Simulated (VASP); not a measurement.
# GeBr4 (Pm-3m) in VASP: notebook

GeBr4 is run at these levels: PBE; tasks: single point.

Program: VASP 6.6.1. These are calculated values, not measurements. Logs are shortened: lines on timing, memory, paths and dates and some standing lists are left out, and cuts for length are marked.

## (1) The cell of the first run

It takes space group Pm-3m (No. 221, cubic). Conventional cell: a = 5.297 Å, b = 5.297 Å, c = 5.297 Å, α = 90.00°, β = 90.00°, γ = 90.00°. Within 3.5 Å of Ge (site symmetry m-3m) lie 6 Br at 2.65 Å. Within 3.5 Å of Br (site symmetry 4/mmm) lie 2 Ge at 2.65 Å. Within 4.9 Å of Br (site symmetry m-3m) lie 12 Br at 3.75 Å and 8 Ge at 4.59 Å.

The cell was built from a structure type or drawn by symmetry, and may not be a known phase.

## (2) Single point, PBE

Input file INCAR:

```
SYSTEM = GeBr4
ALGO     = Normal         ! electronic algorithm
EDIFF    = 1E-6           ! SCF threshold, eV
ENCUT    = 500            ! plane-wave cutoff, eV
GGA      = PE             ! functional
GGA_COMPAT= .False.      
ISIF     = 2              ! what is computed and relaxed
ISMEAR   = 0              ! smearing method
LASPH    = .True.         ! aspherical terms in the spheres
LCHARG   = .False.        ! write CHGCAR
LREAL    = .False.        ! projectors in reciprocal space
LWAVE    = .False.        ! write WAVECAR
NBANDS   = 29             ! bands
NELM     = 120            ! most SCF steps
PREC     = Accurate       ! precision mode
SIGMA    = 0.15           ! smearing width, eV
```

Input file KPOINTS:

```
k-points
0
Gamma
  3 3 3
  0 0 0
```

Input file POSCAR:

```
GeBr4
1.0
    5.2966599511      0.0000000000      0.0000000000
    0.0000000000      5.2966599511      0.0000000000
    0.0000000000      0.0000000000      5.2966599511
Ge Br
1 4
Direct
    0.5000000000      0.5000000000      0.5000000000
    0.0000000000      0.5000000000      0.5000000000
    0.5000000000      0.5000000000      0.0000000000
    0.5000000000      0.0000000000      0.5000000000
    0.0000000000      0.0000000000      0.0000000000
```

Potentials or basis: VASP PAW PBE potentials, release 64 (Ge_d, Br).

Started as:

```sh
> cat potpaw_PBE.64/Ge_d/POTCAR potpaw_PBE.64/Br/POTCAR > POTCAR
> mpirun -np 1 vasp_std > vasp.out
```

OUTCAR:

```text
SYSTEM = GeBr4
   EDIFF = 1E-6
   ENCUT = 500
   GGA = PE
   ISIF = 2
   ISMEAR = 0
   LASPH = .True.
   LREAL = .False.
   NELM = 120
   PREC = Accurate

 ion  position               nearest neighbor table
   1  0.500  0.500  0.500-   2 2.65   3 2.65   4 2.65   3 2.65   4 2.65   2 2.65
   2  0.000  0.500  0.500-   1 2.65   1 2.65
   3  0.500  0.500  0.000-   1 2.65   1 2.65
   4  0.500  0.000  0.500-   1 2.65   1 2.65
   5  0.000  0.000  0.000-

  LATTYP: Found a simple cubic cell.
 ALAT       =     5.2966599511

  Lattice vectors:

 A1 = (   5.2966599511,   0.0000000000,   0.0000000000)
 A2 = (   0.0000000000,   5.2966599511,   0.0000000000)
 A3 = (   0.0000000000,   0.0000000000,   5.2966599511)

Analysis of symmetry for initial positions (statically):
=====================================================================
 Subroutine PRICEL returns:
 Original cell was already a primitive cell.

 Routine SETGRP: Setting up the symmetry group for a
 simple cubic supercell.

 Subroutine GETGRP returns: Found 48 space group operations
 (whereof 48 operations were pure point group operations)
 out of a pool of 48 trial point group operations.

The static configuration has the point symmetry O_h .

Analysis of symmetry for dynamics (positions and initial velocities):
=====================================================================
 Subroutine PRICEL returns:
 Original cell was already a primitive cell.

 Routine SETGRP: Setting up the symmetry group for a
 simple cubic supercell.

 Subroutine GETGRP returns: Found 48 space group operations
 (whereof 48 operations were pure point group operations)
 out of a pool of 48 trial point group operations.

The dynamic configuration has the point symmetry O_h .

 Subroutine INISYM returns: Found 48 space group operations
 (whereof 48 operations are pure point group operations),
 and found     1 'primitive' translations

----------------------------------------------------------------------------------------

                                     Primitive cell

  volume of cell :     148.5957

  direct lattice vectors                    reciprocal lattice vectors
     5.296659951  0.000000000  0.000000000     0.188798226  0.000000000  0.000000000
     0.000000000  5.296659951  0.000000000     0.000000000  0.188798226  0.000000000
     0.000000000  0.000000000  5.296659951     0.000000000  0.000000000  0.188798226

  length of vectors
     5.296659951  5.296659951  5.296659951     0.188798226  0.188798226  0.188798226

  position of ions in fractional coordinates (direct lattice)
     0.500000000  0.500000000  0.500000000
     0.000000000  0.500000000  0.500000000
     0.500000000  0.500000000  0.000000000
     0.500000000  0.000000000  0.500000000
     0.000000000  0.000000000  0.000000000

  ion indices of the primitive-cell ions
   primitive index   ion index
                 1           1
                 2           2
                 3           3
                 4           4
                 5           5

----------------------------------------------------------------------------------------

 KPOINTS: k-points

Automatic generation of k-mesh.
 Grid dimensions read from file:
 generate k-points for:    3    3    3

 Generating k-lattice:

  Cartesian coordinates                     Fractional coordinates (reciprocal lattice)
     0.062932742  0.000000000  0.000000000     0.333333333  0.000000000  0.000000000
     0.000000000  0.062932742  0.000000000     0.000000000  0.333333333  0.000000000
     0.000000000  0.000000000  0.062932742     0.000000000  0.000000000  0.333333333

  Length of vectors
     0.062932742  0.062932742  0.062932742

  Shift w.r.t. Gamma in fractional coordinates (k-lattice)
     0.000000000  0.000000000  0.000000000

 Subroutine IBZKPT returns following result:
 ===========================================

 Found      4 irreducible k-points:

 Following reciprocal coordinates:
            Coordinates               Weight
  0.000000  0.000000  0.000000      1.000000
  0.333333  0.000000  0.000000      6.000000
  0.333333  0.333333  0.000000     12.000000
  0.333333  0.333333  0.333333      8.000000
   k-points           NKPTS =      4   k-points in BZ     NKDIM =      4   number of bands    NBANDS=     29
   number of dos      NEDOS =    301   number of ions     NIONS =      5
   total plane-waves  NPLWV =  64000
   dimension x,y,z NGX =    40 NGY =   40 NGZ =   40
   dimension x,y,z NGXF=    80 NGYF=   80 NGZF=   80
   ions per type =               1   4
   NGX,Y,Z   is equivalent  to a cutoff of  12.55, 12.55, 12.55 a.u.
   NGXF,Y,Z  is equivalent  to a cutoff of  25.11, 25.11, 25.11 a.u.
 SYSTEM =  GeBr4
   PREC   = accura    normal or accurate (medium, high low for compatibility)
   ISTART =      0    job   : 0-new  1-cont  2-samecut
   ICHARG =      2    charge: 1-file 2-atom 10-const
   ISPIN  =      1    spin polarized calculation?
   LNONCOLLINEAR =      F non collinear calculations
   LSORBIT =      F    spin-orbit coupling
   LASPH  =      T    aspherical Exc in radial PAW
   ENCUT  =  500.0 eV  36.75 Ry    6.06 a.u.   9.66  9.66  9.66*2*pi/ulx,y,z
   NELM   =    120;   NELMIN=  2; NELMDL= -5     # of ELM steps
   EDIFF  = 0.1E-05   stopping-criterion for ELM
   LREAL  =      F    real-space projection
   EDIFFG = 0.1E-04   stopping-criterion for IOM
   NSW    =      0    number of steps for IOM
   IBRION =     -1    ionic relax: 0-MD 1-quasi-New 2-CG
   NFREE  =      0    steps in history (QN), initial steepest desc. (CG)
   ISIF   =      2    stress and relaxation
   ISYM   =      2    0-nonsym 1-usesym 2-fastsym
   POTIM  = 0.5000    time-step for ionic-motion
   TEBEG  =    0.0;   TEEND  =   0.0 temperature during run
   PSTRESS=    0.0 pullay stress
   NELECT =      42.0000    total number of electrons
   NUPDOWN=      -1.0000    fix difference up-down
   EMIN   =  10.00;   EMAX   =-10.00  energy-range for DOS
   EFERMI =   0.00;   METHOD = LEGACY
   ISMEAR =     0;   SIGMA  =   0.15  broadening in eV -4-tet -1-fermi 0-gaus
   EFERMI_NEDOS =   21; number of points for ismear=-14 and -15
   IALGO  =     38    algorithm
   IMIX   =      4    mixing-type and parameters
     AMIX     =   0.40;   BMIX     =  1.00
     AMIX_MAG =   1.60;   BMIX_MAG =  1.00
  volume/ion in A,a.u.               =      29.72       200.55
  Fermi-wavevector in a.u.,A,eV,Ry     =   1.074375  2.030274 15.704951  1.154281
  Thomas-Fermi vector in A             =   2.210201
   LORBIT       =      0    0 simple, 1 ext, 2 COOP (PROOUT), +10 PAW based schemes
   GGA     = PE    functional components
   LHFCALC =     F    Hartree Fock is set to
   AEXX    =    0.0000 exact exchange contribution
   IVDW    =     0    specifies the selected vdW correction
   LEPSILON=     F    determine dielectric tensor
   LRPA    =     F    only Hartree local field effects (RPA)
 non-spin polarized calculation
 Gauss-broadening in eV      SIGMA  =   0.15
  energy-cutoff  :      500.00
  volume of cell :      148.60
 maximum number of plane-waves:      3791
 NGX is ok and might be reduce to    40
   NGX = 19   NGY = 19   NGZ = 19

 number of electron      41.9999996 magnetization

 Free energy of the ion-electron system (eV)
  ---------------------------------------------------
  ext. energy  EPLUGINS =         0.00000000
  ---------------------------------------------------
  free energy    TOTEN  =       -11.16082852 eV

  energy without entropy =      -10.98999782  energy(sigma->0) =      -11.07541317

 E-fermi :   0.4150     XC(G=0):  -8.5579

 val. band max:        0.3816400766   @ k =   0.3333   0.3333   0.3333
 cond. band min:       0.4168781383   @ k =   0.3333   0.3333   0.0000
 fundamental gap:      0.0352380617
 Fermi energy:         0.4150233403

 k-point     1 :       0.0000    0.0000    0.0000
  band No.  band energies     occupation
      1     -23.9061      2.00000
      2     -23.9061      2.00000
      3     -23.8818      2.00000
      4     -23.8818      2.00000
      5     -23.8818      2.00000
      6     -14.2586      2.00000
[... 21 lines left out ...]
     28       7.7019      0.00000
     29       8.0920      0.00000

 k-point     2 :       0.3333    0.0000    0.0000
  band No.  band energies     occupation
      1     -23.9061      2.00000
      2     -23.9045      2.00000
      3     -23.8818      2.00000
      4     -23.8818      2.00000
      5     -23.8818      2.00000
      6     -14.0394      2.00000
[... 21 lines left out ...]
     28       8.6001      0.00000
     29       8.8534      0.00000

 k-point     3 :       0.3333    0.3333    0.0000
  band No.  band energies     occupation
      1     -23.9053      2.00000
      2     -23.9036      2.00000
      3     -23.8819      2.00000
      4     -23.8818      2.00000
      5     -23.8818      2.00000
      6     -13.8366      2.00000
[... 21 lines left out ...]
     28       9.1564      0.00000
     29       9.6195      0.00000

 k-point     4 :       0.3333    0.3333    0.3333
  band No.  band energies     occupation
      1     -23.9036      2.00000
      2     -23.9036      2.00000
      3     -23.8819      2.00000
      4     -23.8819      2.00000
      5     -23.8819      2.00000
      6     -13.6752      2.00000
[... 21 lines left out ...]
     28       9.2174      0.00000
     29       9.6037      0.00000

------------------------ aborting loop because EDIFF is reached ----------------------------------------

  FORCE on cell =-STRESS in cart. coord.  units (eV):
  Direction    XX          YY          ZZ          XY          YZ          ZX
  --------------------------------------------------------------------------------------
  -------------------------------------------------------------------------------------
  Total        0.7275454      0.7275454      0.7275454     -0.0000000     -0.0000000      0.0000000
  in kB        7.8444839      7.8444839      7.8444839     -0.0000000     -0.0000000      0.0000000
  external PRESSURE =       7.8444839 kB  Pullay stress =       0.0000000 kB

 VOLUME and BASIS-vectors are now :
 -----------------------------------------------------------------------------
  energy-cutoff  :      500.00
  volume of cell :      148.60
      direct lattice vectors                 reciprocal lattice vectors
     5.296659951  0.000000000  0.000000000     0.188798226  0.000000000  0.000000000
     0.000000000  5.296659951  0.000000000     0.000000000  0.188798226  0.000000000
     0.000000000  0.000000000  5.296659951     0.000000000  0.000000000  0.188798226

 POSITION                                       TOTAL-FORCE (eV/Angst)
 -----------------------------------------------------------------------------------
      2.64833      2.64833      2.64833         0.000000      0.000000      0.000000
      0.00000      2.64833      2.64833         0.000000      0.000000      0.000000
      2.64833      2.64833      0.00000         0.000000      0.000000      0.000000
      2.64833      0.00000      2.64833         0.000000      0.000000      0.000000
      0.00000      0.00000      0.00000         0.000000      0.000000      0.000000
 -----------------------------------------------------------------------------------
    total drift:                               -0.000000      0.000000     -0.000000

  FREE ENERGIE OF THE ION-ELECTRON SYSTEM (eV)
  ---------------------------------------------------
  free  energy   TOTEN  =       -11.1608285229 eV

  energy  without entropy=      -10.9899978163  energy(sigma->0) =      -11.07541317
```

It took 30 s on 1 thread of Intel Xeon 8259CL, shared host; peak memory 0.24 GiB.

What came out:

```yaml
Free_energy: -11.1608 eV
Pressure: 0.8 GPa
Band_gap_on_the_k_mesh: zero (bands 21 and 22 overlap by 0.25 eV)
```

Caveat: the k points lie up to 0.40 Å⁻¹ apart.

## (3) Single point, PBE

This run uses another cell than the first one, of 30.69 Å³/atom.

Input file INCAR:

```
SYSTEM = GeBr4
PREC = Accurate
ENCUT = 500
EDIFF = 1E-6
ISMEAR = 0
SIGMA = 0.15
LREAL = .False.
LASPH = .True.
NELM = 120
ALGO = Normal
ISIF = 2
LWAVE = .False.
LCHARG = .False.
GGA = PE
NBANDS = 29
GGA_COMPAT = .False.
```

Input file KPOINTS:

```
Automatic mesh
0
Gamma
  2 2 2
  0 0 0
```

Input file POSCAR:

```
GeBr4
1.0
    5.3539572307      0.0000000000      0.0000000000
    0.0000000000      5.3539572307      0.0000000000
    0.0000000000      0.0000000000      5.3539572307
Ge Br
1 4
Direct
    0.0000000000      0.0000000000      0.0000000000
    0.5000000000      0.5000000000      0.5000000000
    0.0000000000      0.5000000000      0.5000000000
    0.5000000000      0.0000000000      0.5000000000
    0.5000000000      0.5000000000      0.0000000000
```

Potentials or basis: VASP PAW PBE potentials, release 64 (Ge_d, Br).

Started as:

```sh
> cat potpaw_PBE.64/Ge_d/POTCAR potpaw_PBE.64/Br/POTCAR > POTCAR
> mpirun -np 1 vasp_std > vasp.out
```

OUTCAR:

```text
SYSTEM = GeBr4
   PREC = Accurate
   ENCUT = 500
   EDIFF = 1E-6
   ISMEAR = 0
   LREAL = .False.
   LASPH = .True.
   NELM = 120
   ISIF = 2
   GGA = PE

 ion  position               nearest neighbor table
   1  0.000  0.000  0.000-
   2  0.500  0.500  0.500-   3 2.68   4 2.68   5 2.68   5 2.68   4 2.68   3 2.68
   3  0.000  0.500  0.500-   2 2.68   2 2.68
   4  0.500  0.000  0.500-   2 2.68   2 2.68
   5  0.500  0.500  0.000-   2 2.68   2 2.68

  LATTYP: Found a simple cubic cell.
[... 307 lines left out ...]
  --------------------------------------------------------------------------------------
  -------------------------------------------------------------------------------------
  Total        0.1885822      0.1885822      0.1885822      0.0000000      0.0000000      0.0000000
  in kB        1.9687324      1.9687324      1.9687324      0.0000000      0.0000000      0.0000000
  external PRESSURE =       1.9687324 kB  Pullay stress =       0.0000000 kB

 VOLUME and BASIS-vectors are now :
 -----------------------------------------------------------------------------
  energy-cutoff  :      500.00
  volume of cell :      153.47
      direct lattice vectors                 reciprocal lattice vectors
     5.353957231  0.000000000  0.000000000     0.186777734  0.000000000  0.000000000
     0.000000000  5.353957231  0.000000000     0.000000000  0.186777734  0.000000000
     0.000000000  0.000000000  5.353957231     0.000000000  0.000000000  0.186777734

 POSITION                                       TOTAL-FORCE (eV/Angst)
 -----------------------------------------------------------------------------------
      0.00000      0.00000      0.00000         0.000000      0.000000      0.000000
      2.67698      2.67698      2.67698         0.000000      0.000000      0.000000
      0.00000      2.67698      2.67698         0.000000      0.000000      0.000000
      2.67698      0.00000      2.67698         0.000000      0.000000      0.000000
      2.67698      2.67698      0.00000         0.000000      0.000000      0.000000
 -----------------------------------------------------------------------------------
    total drift:                                0.000000      0.000000     -0.000000

  FREE ENERGIE OF THE ION-ELECTRON SYSTEM (eV)
  ---------------------------------------------------
  free  energy   TOTEN  =        -9.9928619285 eV

  energy  without entropy=       -9.9605532711  energy(sigma->0) =       -9.97670760
```

OSZICAR:

```text
N       E                     dE             d eps       ncg     rms          rms(c)
DAV:   1     0.351644782325E+03    0.35164E+03   -0.18141E+04   304   0.200E+03
DAV:   2     0.389977410194E+02   -0.31265E+03   -0.29947E+03   284   0.515E+02
DAV:   3    -0.870561217396E+01   -0.47703E+02   -0.47351E+02   270   0.131E+02
DAV:   4    -0.106009362849E+02   -0.18953E+01   -0.18915E+01   275   0.322E+01
DAV:   5    -0.106455143012E+02   -0.44578E-01   -0.44552E-01   283   0.476E+00    0.183E+01
DAV:   6    -0.100579493695E+02    0.58756E+00   -0.76064E-01   265   0.473E+00    0.110E+01
DAV:   7    -0.100043699580E+02    0.53579E-01   -0.58390E-01   257   0.290E+00    0.339E+00
DAV:   8    -0.999264461585E+01    0.11725E-01   -0.79296E-02   262   0.186E+00    0.880E-01
DAV:   9    -0.999276572705E+01   -0.12111E-03   -0.55543E-03   252   0.513E-01    0.238E-01
DAV:  10    -0.999278784945E+01   -0.22122E-04   -0.66228E-04   286   0.163E-01    0.112E-01
DAV:  11    -0.999286549968E+01   -0.77650E-04   -0.17649E-04   257   0.766E-02    0.130E-01
DAV:  12    -0.999286140947E+01    0.40902E-05   -0.93952E-06   267   0.237E-02    0.535E-02
DAV:  13    -0.999286192855E+01   -0.51908E-06   -0.34031E-06   244   0.830E-03
   1 F= -.99928619E+01 E0= -.99767076E+01  d E =-.323087E-01
```

It took 25 s on 1 thread of Intel Xeon 8259CL, shared host; peak memory 0.23 GiB.

What came out:

```yaml
Free_energy: -9.9929 eV
Pressure: 0.2 GPa
Band_gap_on_the_k_mesh: zero (bands 21 and 22 overlap by 2.81 eV)
```

Levels at points of the mesh, in eV from the Fermi level:
```tsv
k point	band 19	band 20	band 21	band 22	band 23	band 24
(0.00, 0.00, 0.00)	-2.69	0.86	0.86	0.86	1.52	1.52
(0.50, 0.00, 0.00)	-2.72	-2.15	-0.23	0.57	0.57	1.37
(0.50, 0.50, 0.00)	-2.85	-2.85	-1.97	0.04	0.64	0.64
(0.50, 0.50, 0.50)	-2.80	-1.95	-1.95	-1.95	1.02	1.02
```

Caveat: the k points lie up to 0.59 Å⁻¹ apart, too coarse for converged energies and pressures of a metal.
